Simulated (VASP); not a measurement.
# Hf2InC under strain, part 3 of 4

Aim: follow the pressure of Hf2InC through compression, expansion and shear. All runs use PBEsol. Left out of this account: 1 further run (self-consistent run: a reference on another mesh). The start is a computed cell from the Materials Project.

VASP 6.6.1; PBEsol; plane waves and PAW (Hf_pv, In_d, C).

Still holding for the runs below: Spin-orbit coupling is off here; with elements this heavy it splits and shifts levels by tenths of an eV or more.

So far, pressure (GPa): step 2 (bands, cell as listed) -2.93; step 3 (cell volume +4.0 %) -8.35; step 4 (cell volume +8.0 %) -12.7.

### 5. Bands, sheared, principal strains -1.0, +0.4, +0.5 %

The cell is sheared at fixed volume, which lowers its symmetry.

INCAR

```
SYSTEM = Hf2InC
PREC = Accurate
ENCUT = 520
EDIFF = 1E-06
NELM = 100
ISMEAR = -1
SIGMA = 0.05
LREAL = .FALSE.
ALGO = Normal
GGA = PS
NBANDS = 57
LASPH = .TRUE.
LORBIT = 11
LWAVE = .FALSE.
LCHARG = .FALSE.
KPAR = 8
```

POSCAR

```
Hf2InC
1.0
    3.3124090000     -0.0088430000     -0.0187370000
   -1.6638630000      2.8809980000     -0.0032260000
   -0.0836280000     -0.0649100000     14.7126330000
Hf In C
4 2 2
Direct
    0.6666666700      0.3333333300      0.5822616500
    0.3333333300      0.6666666700      0.0822616500
    0.3333333300      0.6666666700      0.4177383500
    0.6666666700      0.3333333300      0.9177383500
    0.6666666700      0.3333333300      0.2500000000
    0.3333333300      0.6666666700      0.7500000000
    0.0000000000      0.0000000000      0.5000000000
    0.0000000000      0.0000000000      0.0000000000
```

KPOINTS

```
Automatic mesh
0
Gamma
10 10 2
0 0 0
```

KPOINTS_OPT

```
Line mode
12
Line-mode
Reciprocal
  0.50000000  -0.50000000   0.00000000 X
  0.00000000   0.00000000   0.00000000 GAMMA

  0.00000000   0.00000000   0.00000000 GAMMA
  0.00000000   0.00000000  -0.50000000 Y

  0.50000000  -0.50000000  -0.50000000 L
  0.00000000   0.00000000   0.00000000 GAMMA

  0.00000000   0.00000000   0.00000000 GAMMA
  0.00000000   0.50000000   0.00000000 Z

  0.50000000   0.00000000   0.00000000 N
  0.00000000   0.00000000   0.00000000 GAMMA

  0.00000000   0.00000000   0.00000000 GAMMA
  0.00000000   0.50000000  -0.50000000 M

  0.50000000   0.00000000  -0.50000000 R
  0.00000000   0.00000000   0.00000000 GAMMA
```

The projector-augmented-wave data sets are Hf_pv, In_d and C (PBE family, release 64).

Run with:

```console
$ mpirun -np 8 vasp_std
```

Log:

```text
[... set-up lines as in an earlier step ...]
 entering main loop
       N       E                     dE             d eps       ncg     rms          rms(c)
DAV:   1     0.661236497928E+03    0.66124E+03   -0.34627E+04 11880   0.151E+03
DAV:   2     0.616611842631E+01   -0.65507E+03   -0.61199E+03 12056   0.433E+02
DAV:   3    -0.768399005991E+02   -0.83006E+02   -0.78191E+02 13822   0.136E+02
DAV:   4    -0.825808707874E+02   -0.57410E+01   -0.56398E+01 15840   0.326E+01
DAV:   5    -0.828344638926E+02   -0.25359E+00   -0.25305E+00 16544   0.695E+00    0.109E+02
DAV:   6    -0.734554700355E+02    0.93790E+01   -0.24493E+01 15715   0.200E+01    0.643E+01
DAV:   7    -0.736039671839E+02   -0.14850E+00   -0.65693E+00 13806   0.873E+00    0.188E+01
DAV:   8    -0.735466099878E+02    0.57357E-01   -0.55588E-01 14853   0.302E+00    0.403E+00
DAV:   9    -0.735257866347E+02    0.20823E-01   -0.10319E-01 14478   0.144E+00    0.179E+00
DAV:  10    -0.735247626991E+02    0.10239E-02   -0.20803E-02 15740   0.644E-01    0.723E-01
DAV:  11    -0.735250076223E+02   -0.24492E-03   -0.10336E-02 16000   0.315E-01    0.511E-01
DAV:  12    -0.735244496190E+02    0.55800E-03   -0.36662E-03 15711   0.143E-01    0.501E-01
DAV:  13    -0.735243920970E+02    0.57522E-04   -0.33324E-04 15455   0.559E-02    0.122E-01
DAV:  14    -0.735243883206E+02    0.37764E-05   -0.75163E-05 15421   0.313E-02    0.759E-02
DAV:  15    -0.735243870905E+02    0.12301E-05   -0.12161E-05 15000   0.157E-02    0.417E-02
DAV:  16    -0.735243866634E+02    0.42710E-06   -0.57329E-06 12908   0.847E-03
   1 F= -.73524387E+02 E0= -.73514947E+02  d E =-.188797E-01
 Start KPOINTS_OPT (optional k-point list driver)
k-point batch [1-84\84]
       N       E                     dE             ncg
DAV:   1     0.833308475092E+04   -0.82062E+05     9665
DAV:   2    -0.462951382240E+05   -0.54628E+05     9688
DAV:   3    -0.530548062677E+05   -0.67597E+04    11282
DAV:   4    -0.535045030715E+05   -0.44970E+03    12552
DAV:   5    -0.535228516158E+05   -0.18349E+02    13256
DAV:   6    -0.535235396119E+05   -0.68800E+00    14504
DAV:   7    -0.535235543114E+05   -0.14699E-01    13976
DAV:   8    -0.535235545801E+05   -0.26871E-03    13985
DAV:   9    -0.535235545853E+05   -0.51970E-05     8926
DAV:  10    -0.535235545861E+05   -0.84367E-06     7538
```

Run time: 3.9 min. Hardware: 8 MPI ranks of AMD EPYC 7R43, shared host; peak memory 9.1 GiB; 30 min of CPU time.

From OUTCAR (step 5):

```text
   k-points           NKPTS =    104   k-points in BZ     NKDIM =    104   number of bands    NBANDS=     57

   ENCUT  =  520.0 eV  38.22 Ry    6.18 a.u.   6.16  6.19 27.36*2*pi/ulx,y,z

   NELECT =      74.0000    total number of electrons

 E-fermi :   6.3892

 k-point     1 :       0.0000    0.0000    0.0000
  band No.  band energies     occupation
    ...
     30       3.5243      2.00000
     31       3.5363      2.00000
     32       3.5777      2.00000
     33       3.6929      2.00000
     34       4.7344      2.00000
     35       6.9710      0.00002
     36       7.4895      0.00000
     37       7.5651      0.00000
     38       7.5945      0.00000
     39       7.6553      0.00000
    ...

  Total       -2.7401614     -3.2832640     -1.4766681      0.5287089      0.9935316      1.2839382
  in kB      -31.3185711    -37.5259412    -16.8775219      6.0428583     11.3555317     14.6747225
  external PRESSURE =     -28.5740114 kB  Pullay stress =       0.0000000 kB

 POSITION                                       TOTAL-FORCE (eV/Angst)
 -----------------------------------------------------------------------------------
      1.60496      0.91664      8.55304         0.123748      0.094401     -0.116479
     -0.01199      1.91238      1.20189         0.115128      0.089846     -0.117984
     -0.04004      1.89060      6.13763        -0.123748     -0.094401      0.116479
      1.57690      0.89487     13.48878        -0.115128     -0.089846      0.117984
      1.63274      0.93821      3.66459        -0.012667     -0.005919     -0.001842
     -0.06783      1.86904     11.02608         0.012667      0.005919      0.001842
     -0.04181     -0.03245      7.35632         0.000000     -0.000000      0.000000
      0.00000      0.00000      0.00000         0.000000     -0.000000      0.000000
 -----------------------------------------------------------------------------------
    total drift:                                0.000000      0.000000      0.000000

  FREE ENERGIE OF THE ION-ELECTRON SYSTEM (eV)
  ---------------------------------------------------
  free  energy   TOTEN  =       -73.5243866634 eV

  energy  without entropy=      -73.5055069864  energy(sigma->0) =      -73.51494682

[... 1 part as in an earlier step ...]

[... 14 further parts left out ...]
```

The path and its labels are those of the sheared lattice, so a letter need not mean the same point as in the unstrained cell.

This step gave:

```yaml
irreducible_k_points: 104
symmetry_operations: 2
free_energy_toten: -73.5244 eV
energy_at_zero_smearing: -73.5149 eV
fermi_energy: 6.389 eV
pressure: -2.857 GPa
```

The electronic bands at the labelled points (eV, zero at the Fermi level; # counts the bands kept):

```tsv
point	#9	#10	#11	#12	#13	#14	#15	#16
X	-2.68	-2.26	-1.65	-1.56	-0.95	-0.92	2.06	3.01
0.55 of the way	-1.82	-1.28	-0.47	-0.40	0.50	0.87	1.57	1.91
Γ	-2.70	-1.65	0.58	1.10	1.18	1.21	1.27	1.29
0.45 of the way	-2.56	-1.79	0.67	1.06	1.18	1.20	1.26	1.29
Y	-2.18	-2.18	0.89	0.89	1.18	1.20	1.26	1.28
jump to L	-2.65	-2.63	-1.60	-1.58	-0.93	-0.93	2.55	2.56
0.45 of the way	-1.71	-1.30	-0.81	-0.75	0.22	0.38	1.88	2.12
Γ	-2.70	-1.65	0.58	1.10	1.18	1.21	1.27	1.29
0.45 of the way	-1.82	-1.28	-0.47	-0.40	0.50	0.87	1.57	1.91
Z	-2.68	-2.26	-1.65	-1.56	-0.95	-0.91	2.06	3.01
jump to N	-2.72	-2.24	-1.65	-1.55	-0.92	-0.88	2.07	2.94
0.45 of the way	-1.82	-1.18	-0.82	-0.73	0.21	0.47	1.80	2.07
Γ	-2.70	-1.65	0.58	1.10	1.18	1.21	1.27	1.29
0.45 of the way	-1.75	-1.35	-0.46	-0.41	0.54	0.79	1.69	1.92
M	-2.65	-2.63	-1.60	-1.57	-0.94	-0.92	2.55	2.56
jump to R	-2.64	-2.62	-1.61	-1.56	-0.91	-0.89	2.56	2.58
0.55 of the way	-1.75	-1.34	-0.45	-0.39	0.56	0.81	1.70	1.88
Γ	-2.70	-1.65	0.58	1.10	1.18	1.21	1.27	1.29
```

Of the projections kept (Hf, In, C), the largest for each band there; the rest of the weight can lie on other orbitals:

```tsv
point	#9	#10	#11	#12	#13	#14	#15	#16
X	Hf 0.58	In 0.54	Hf 0.99	Hf 0.97	Hf 0.67	Hf 0.67	Hf 0.82	Hf 0.77
Γ	Hf 0.46	Hf 0.56	Hf 0.90	Hf 0.98	Hf 1.00	Hf 1.00	Hf 1.00	Hf 1.00
Y	Hf 0.51	Hf 0.51	Hf 0.95	Hf 0.95	Hf 1.00	Hf 1.00	Hf 1.00	Hf 1.00
L	In 0.45	Hf 0.45	Hf 0.97	Hf 0.97	Hf 0.67	Hf 0.67	Hf 0.78	Hf 0.78
Γ	Hf 0.46	Hf 0.56	Hf 0.90	Hf 0.98	Hf 1.00	Hf 1.00	Hf 1.00	Hf 1.00
Z	Hf 0.58	In 0.55	Hf 0.99	Hf 0.97	Hf 0.67	Hf 0.67	Hf 0.82	Hf 0.76
```

Force by atom:

```tsv
atom	x (eV/Å)	y (eV/Å)	z (eV/Å)	size
Hf1	0.124	0.094	-0.116	0.194
Hf2	0.115	0.090	-0.118	0.188
Hf3	-0.124	-0.094	0.116	0.194
Hf4	-0.115	-0.090	0.118	0.188
In5	-0.013	-0.006	-0.002	0.014
In6	0.013	0.006	0.002	0.014
C7	0.000	0.000	0.000	0.000
C8	0.000	0.000	0.000	0.000
```

 The pressure is -2.86 GPa, and the symmetry operations fall from 24 to 2.

### 6. Bands, volume times 0.96

The cell is compressed evenly, with fractional positions held.

INCAR is that of step 5.

Changes to POSCAR since step 5:

```diff
@@ -2,5 +2,5 @@
 1.0
-    3.3124090000     -0.0088430000     -0.0187370000
-   -1.6638630000      2.8809980000     -0.0032260000
-   -0.0836280000     -0.0649100000     14.7126330000
+    3.2653326879      0.0000000000      0.0000000000
+   -1.6326663440      2.8278610596      0.0000000000
+    0.0000000000      0.0000000000     14.5737235699
 Hf In C
```

KPOINTS is that of step 5.

KPOINTS_OPT

```
Line mode
12
Line-mode
Reciprocal
  0.00000000   0.00000000   0.00000000 GAMMA
  0.50000000   0.00000000   0.00000000 M

  0.50000000   0.00000000   0.00000000 M
  0.33333333   0.33333333   0.00000000 K

  0.33333333   0.33333333   0.00000000 K
  0.00000000   0.00000000   0.00000000 GAMMA

  0.00000000   0.00000000   0.00000000 GAMMA
  0.00000000   0.00000000   0.50000000 A

  0.00000000   0.00000000   0.50000000 A
  0.50000000   0.00000000   0.50000000 L

  0.50000000   0.00000000   0.50000000 L
  0.33333333   0.33333333   0.50000000 H

  0.33333333   0.33333333   0.50000000 H
  0.00000000   0.00000000   0.50000000 A

  0.50000000   0.00000000   0.50000000 L
  0.50000000   0.00000000   0.00000000 M

  0.33333333   0.33333333   0.00000000 K
  0.33333333   0.33333333   0.50000000 H
```

Run with:

```console
$ mpirun -np 8 vasp_std
```

Log:

```text
[... set-up lines as in an earlier step ...]
 entering main loop
       N       E                     dE             d eps       ncg     rms          rms(c)
DAV:   1     0.674991450162E+03    0.67499E+03   -0.34793E+04  3200   0.153E+03
DAV:   2     0.892893275011E+01   -0.66606E+03   -0.62077E+03  3256   0.437E+02
DAV:   3    -0.768339333202E+02   -0.85763E+02   -0.80770E+02  3666   0.138E+02
DAV:   4    -0.828091141802E+02   -0.59752E+01   -0.58638E+01  4336   0.332E+01
DAV:   5    -0.830362417463E+02   -0.22713E+00   -0.22663E+00  4408   0.658E+00    0.117E+02
DAV:   6    -0.734317282046E+02    0.96045E+01   -0.24495E+01  4216   0.206E+01    0.684E+01
DAV:   7    -0.736145131357E+02   -0.18278E+00   -0.67162E+00  3673   0.868E+00    0.197E+01
DAV:   8    -0.735500315060E+02    0.64482E-01   -0.54020E-01  3955   0.301E+00    0.420E+00
DAV:   9    -0.735303308458E+02    0.19701E-01   -0.97919E-02  3896   0.143E+00    0.169E+00
DAV:  10    -0.735293817235E+02    0.94912E-03   -0.18268E-02  4321   0.624E-01    0.642E-01
DAV:  11    -0.735292559307E+02    0.12579E-03   -0.23971E-03  4352   0.244E-01    0.535E-01
DAV:  12    -0.735292407001E+02    0.15231E-04   -0.21169E-04  4273   0.572E-02    0.404E-01
DAV:  13    -0.735291937850E+02    0.46915E-04   -0.35451E-04  3966   0.668E-02    0.122E-01
DAV:  14    -0.735291866681E+02    0.71169E-05   -0.42320E-05  3858   0.230E-02    0.449E-02
DAV:  15    -0.735291856668E+02    0.10012E-05   -0.71358E-06  3594   0.763E-03    0.141E-02
DAV:  16    -0.735291858911E+02   -0.22428E-06   -0.54500E-07  2243   0.312E-03
   1 F= -.73529186E+02 E0= -.73520078E+02  d E =-.182156E-01
 Start KPOINTS_OPT (optional k-point list driver)
k-point batch [1-28\108]
       N       E                     dE             ncg
DAV:   1     0.301950644679E+04   -0.58018E+05     3216
DAV:   2    -0.149870719204E+05   -0.18007E+05     3248
DAV:   3    -0.172538480915E+05   -0.22668E+04     3647
DAV:   4    -0.174033121976E+05   -0.14946E+03     4192
DAV:   5    -0.174099339381E+05   -0.66217E+01     4472
DAV:   6    -0.174101086513E+05   -0.17471E+00     4743
DAV:   7    -0.174101125396E+05   -0.38883E-02     4680
DAV:   8    -0.174101126147E+05   -0.75097E-04     4454
DAV:   9    -0.174101126162E+05   -0.15580E-05     2992
DAV:  10    -0.174101126166E+05   -0.31539E-06     2520
[...]
k-point batch [85-108\108]
       N       E                     dE             ncg
DAV:   1     0.334393418567E+04   -0.66403E+05     2752
DAV:   2    -0.120240301404E+05   -0.15368E+05     2784
DAV:   3    -0.138984525339E+05   -0.18744E+04     3109
DAV:   4    -0.140201252587E+05   -0.12167E+03     3568
DAV:   5    -0.140262435755E+05   -0.61183E+01     3912
DAV:   6    -0.140264368589E+05   -0.19328E+00     4016
DAV:   7    -0.140264400952E+05   -0.32363E-02     4064
DAV:   8    -0.140264401608E+05   -0.65582E-04     3656
DAV:   9    -0.140264401621E+05   -0.13099E-05     2624
DAV:  10    -0.140264401624E+05   -0.28221E-06     2072
```

The job ended after 2 min (8 MPI ranks; peak memory 3.7 GiB).

From OUTCAR (step 6):

```text
   ENCUT  =  520.0 eV  38.22 Ry    6.18 a.u.   6.07  6.07 27.10*2*pi/ulx,y,z

   NELECT =      74.0000    total number of electrons

 E-fermi :   6.7414

 k-point     1 :       0.0000    0.0000    0.0000
  band No.  band energies     occupation
    ...
     30       3.7966      2.00000
     31       3.8183      2.00000
     32       3.8183      2.00000
     33       4.0261      2.00000
     34       5.0006      2.00000
     35       7.3169      0.00002
     36       7.8281      0.00000
     37       8.0211      0.00000
     38       8.0211      0.00000
     39       8.0353      0.00000
    ...

  Total        2.9339512      2.9339512      3.6126273     -0.0000000      0.0000000      0.0000000
  in kB       34.9307123     34.9307123     43.0108192     -0.0000000      0.0000000      0.0000000
  external PRESSURE =      37.6240812 kB  Pullay stress =       0.0000000 kB

 POSITION                                       TOTAL-FORCE (eV/Angst)
 -----------------------------------------------------------------------------------
      1.63267      0.94262      8.48572        -0.000000      0.000000      0.273361
     -0.00000      1.88524      1.19886         0.000000     -0.000000      0.273361
     -0.00000      1.88524      6.08800         0.000000     -0.000000     -0.273361
      1.63267      0.94262     13.37487        -0.000000      0.000000     -0.273361
      1.63267      0.94262      3.64343         0.000000     -0.000000      0.000000
     -0.00000      1.88524     10.93029        -0.000000      0.000000      0.000000
      0.00000      0.00000      7.28686         0.000000      0.000000      0.000000
      0.00000      0.00000      0.00000        -0.000000      0.000000      0.000000
 -----------------------------------------------------------------------------------
    total drift:                               -0.000008      0.000004     -0.000000

  FREE ENERGIE OF THE ION-ELECTRON SYSTEM (eV)
  ---------------------------------------------------
  free  energy   TOTEN  =       -73.5291858911 eV

  energy  without entropy=      -73.5109703319  energy(sigma->0) =      -73.52007811

[... 4 parts as in an earlier step ...]

[... 12 further parts left out ...]
```

This step gave:

```yaml
irreducible_k_points: 28
symmetry_operations: 24
free_energy_toten: -73.5292 eV
energy_at_zero_smearing: -73.5201 eV
fermi_energy: 6.741 eV
pressure: 3.762 GPa
```

Electronic bands along the path, in eV, zero at the Fermi level; # counts the bands kept:

```tsv
point	#11	#12	#13	#14	#15	#16	#17	#18
Γ	0.58	1.09	1.28	1.28	1.29	1.29	3.05	3.05
0.45 of the way	-0.49	-0.43	0.51	0.92	1.61	2.00	2.19	2.36
M	-1.74	-1.64	-0.92	-0.89	2.19	3.13	3.23	3.64
0.45 of the way	-1.32	-1.16	-0.92	-0.62	1.22	2.21	2.29	2.37
K	-1.02	-1.02	-1.01	-1.01	-0.03	1.60	1.81	1.81
0.45 of the way	-0.94	-0.25	0.03	0.41	0.61	1.52	2.31	2.41
Γ	0.58	1.09	1.28	1.28	1.29	1.29	3.05	3.05
0.45 of the way	0.66	1.04	1.28	1.28	1.29	1.29	3.07	3.07
A	0.87	0.87	1.29	1.29	1.29	1.29	3.15	3.15
0.45 of the way	-0.46	-0.46	0.66	0.66	2.01	2.01	2.09	2.09
L	-1.68	-1.68	-0.90	-0.90	2.70	2.70	3.41	3.41
0.45 of the way	-1.25	-1.25	-0.72	-0.72	1.54	1.54	2.46	2.46
H	-1.23	-1.23	-0.81	-0.81	0.69	0.69	1.74	1.74
0.45 of the way	-0.69	-0.69	0.27	0.27	1.02	1.02	2.61	2.61
A	0.87	0.87	1.29	1.29	1.29	1.29	3.15	3.15
jump to L	-1.68	-1.68	-0.90	-0.90	2.70	2.70	3.41	3.41
0.45 of the way	-1.71	-1.65	-0.91	-0.90	2.36	3.04	3.22	3.66
M	-1.74	-1.64	-0.92	-0.89	2.19	3.13	3.23	3.64
jump to K	-1.02	-1.02	-1.01	-1.01	-0.03	1.60	1.81	1.81
0.45 of the way	-1.15	-1.15	-0.88	-0.88	0.15	1.31	1.78	1.78
H	-1.23	-1.23	-0.81	-0.81	0.69	0.69	1.74	1.74
```

Of the projections kept (Hf, In, C), the largest for each band there; the rest of the weight can lie on other orbitals:

```tsv
point	#11	#12	#13	#14	#15	#16	#17	#18
Γ	Hf 0.90	Hf 0.98	Hf 0.99	Hf 0.99	Hf 1.00	Hf 1.00	Hf 0.96	Hf 0.96
M	Hf 0.99	Hf 0.97	Hf 0.66	Hf 0.67	Hf 0.81	Hf 0.76	Hf 0.75	Hf 0.70
K	Hf 0.76	Hf 0.76	In 0.56	In 0.56	Hf 0.95	Hf 0.85	Hf 0.74	Hf 0.74
Γ	Hf 0.90	Hf 0.98	Hf 0.99	Hf 0.99	Hf 1.00	Hf 1.00	Hf 0.96	Hf 0.96
A	Hf 0.95	Hf 0.95	Hf 1.00	Hf 1.00	Hf 1.00	Hf 1.00	Hf 0.98	Hf 0.98
L	Hf 0.97	Hf 0.97	Hf 0.67	Hf 0.67	Hf 0.77	Hf 0.77	Hf 0.74	Hf 0.74
```

Force by atom:

```tsv
atom	x (eV/Å)	y (eV/Å)	z (eV/Å)	size
Hf1	0.000	0.000	0.273	0.273
Hf2	0.000	0.000	0.273	0.273
Hf3	0.000	0.000	-0.273	0.273
Hf4	0.000	0.000	-0.273	0.273
In5	0.000	0.000	0.000	0.000
In6	0.000	0.000	0.000	0.000
C7	0.000	0.000	0.000	0.000
C8	0.000	0.000	0.000	0.000
```

 The pressure is 3.76 GPa.

For the pressure, step 2 gave -2.93 GPa; this run, with cell volume -4.0 %, gives 3.76 GPa.

(Part 3 of 4 ends here.)

[Lines on the potential files, build, host, timing and source positions are cut from VASP's logs without a mark.]

[Logs are printed without paths, hosts, clocks, repeated set-up lines and the standing remarks that a program may print on its own settings, such as how far it seeks lower states.]

[Hosts, paths, dates, database ids (printed as entryN), source tags and the programs' standing remarks are cut or masked in the printed files.]

[A measured line is paired with the nearest computed mode of its activity, which favours agreement.]

[In band tables of VASP the shares of atoms and orbitals are scaled to a sum of 1 inside the atoms' spheres.]
